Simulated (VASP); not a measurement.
Write the native input for VASP 6.6.1 that does the following.

```yaml
Task: single point
Functional: PBE
Potentials_or_basis: VASP PAW PBE potentials, release 64 (Hf_pv, Ru_pv)
Cutoff: 520 eV
k_mesh: 4 × 4 × 4
Occupations: gaussian, width 0.1 eV
Spin: no spin polarisation
Dipole_correction: no
Further_INCAR_settings: ALGO = Normal; EDIFF = 1e-06; NBANDS = 19
```

The structure of HfRu lies in POSCAR:

```
HfRu
1.0
    3.2250000000      0.0000000000      0.0000000000
    0.0000000000      3.2250000000      0.0000000000
    0.0000000000      0.0000000000      3.2250000000
Hf Ru
1 1
Direct
    0.0000000000      0.0000000000      0.0000000000
    0.5000000000      0.5000000000      0.5000000000
```

The input as run:

INCAR

```
SYSTEM = HfRu
PREC = Accurate ; ENCUT = 520
EDIFF = 1E-6 ; ISMEAR = 0
SIGMA = 0.1 ; LREAL = .False.
LASPH = .True. ; NELM = 100
ALGO = Normal ; ISIF = 2
LWAVE = .False. ; LCHARG = .False.
GGA = PE ; NBANDS = 19
```

KPOINTS

```
Automatic mesh
0
Gamma
  4 4 4
  0 0 0
```

Potentials or basis: VASP PAW PBE potentials, release 64 (Hf_pv, Ru_pv).

Launch:

```console
$ cat potpaw_PBE.64/Hf_pv/POTCAR potpaw_PBE.64/Ru_pv/POTCAR > POTCAR
$ mpirun -np 1 vasp_std > vasp.out
```

Results of the run:

```
Pressure               : 3.9 GPa
Band gap on the k mesh : none (metal or under the smearing width)
```

Caveat: the k mesh is coarse (spacing up to 0.49 Å⁻¹), so the values aren't converged.

It took 4.7 s on 1 thread of Intel(R) Xeon(R) Platinum 8488C (Sapphire Rapids), with other jobs on the host, peak memory 0.13 GiB.
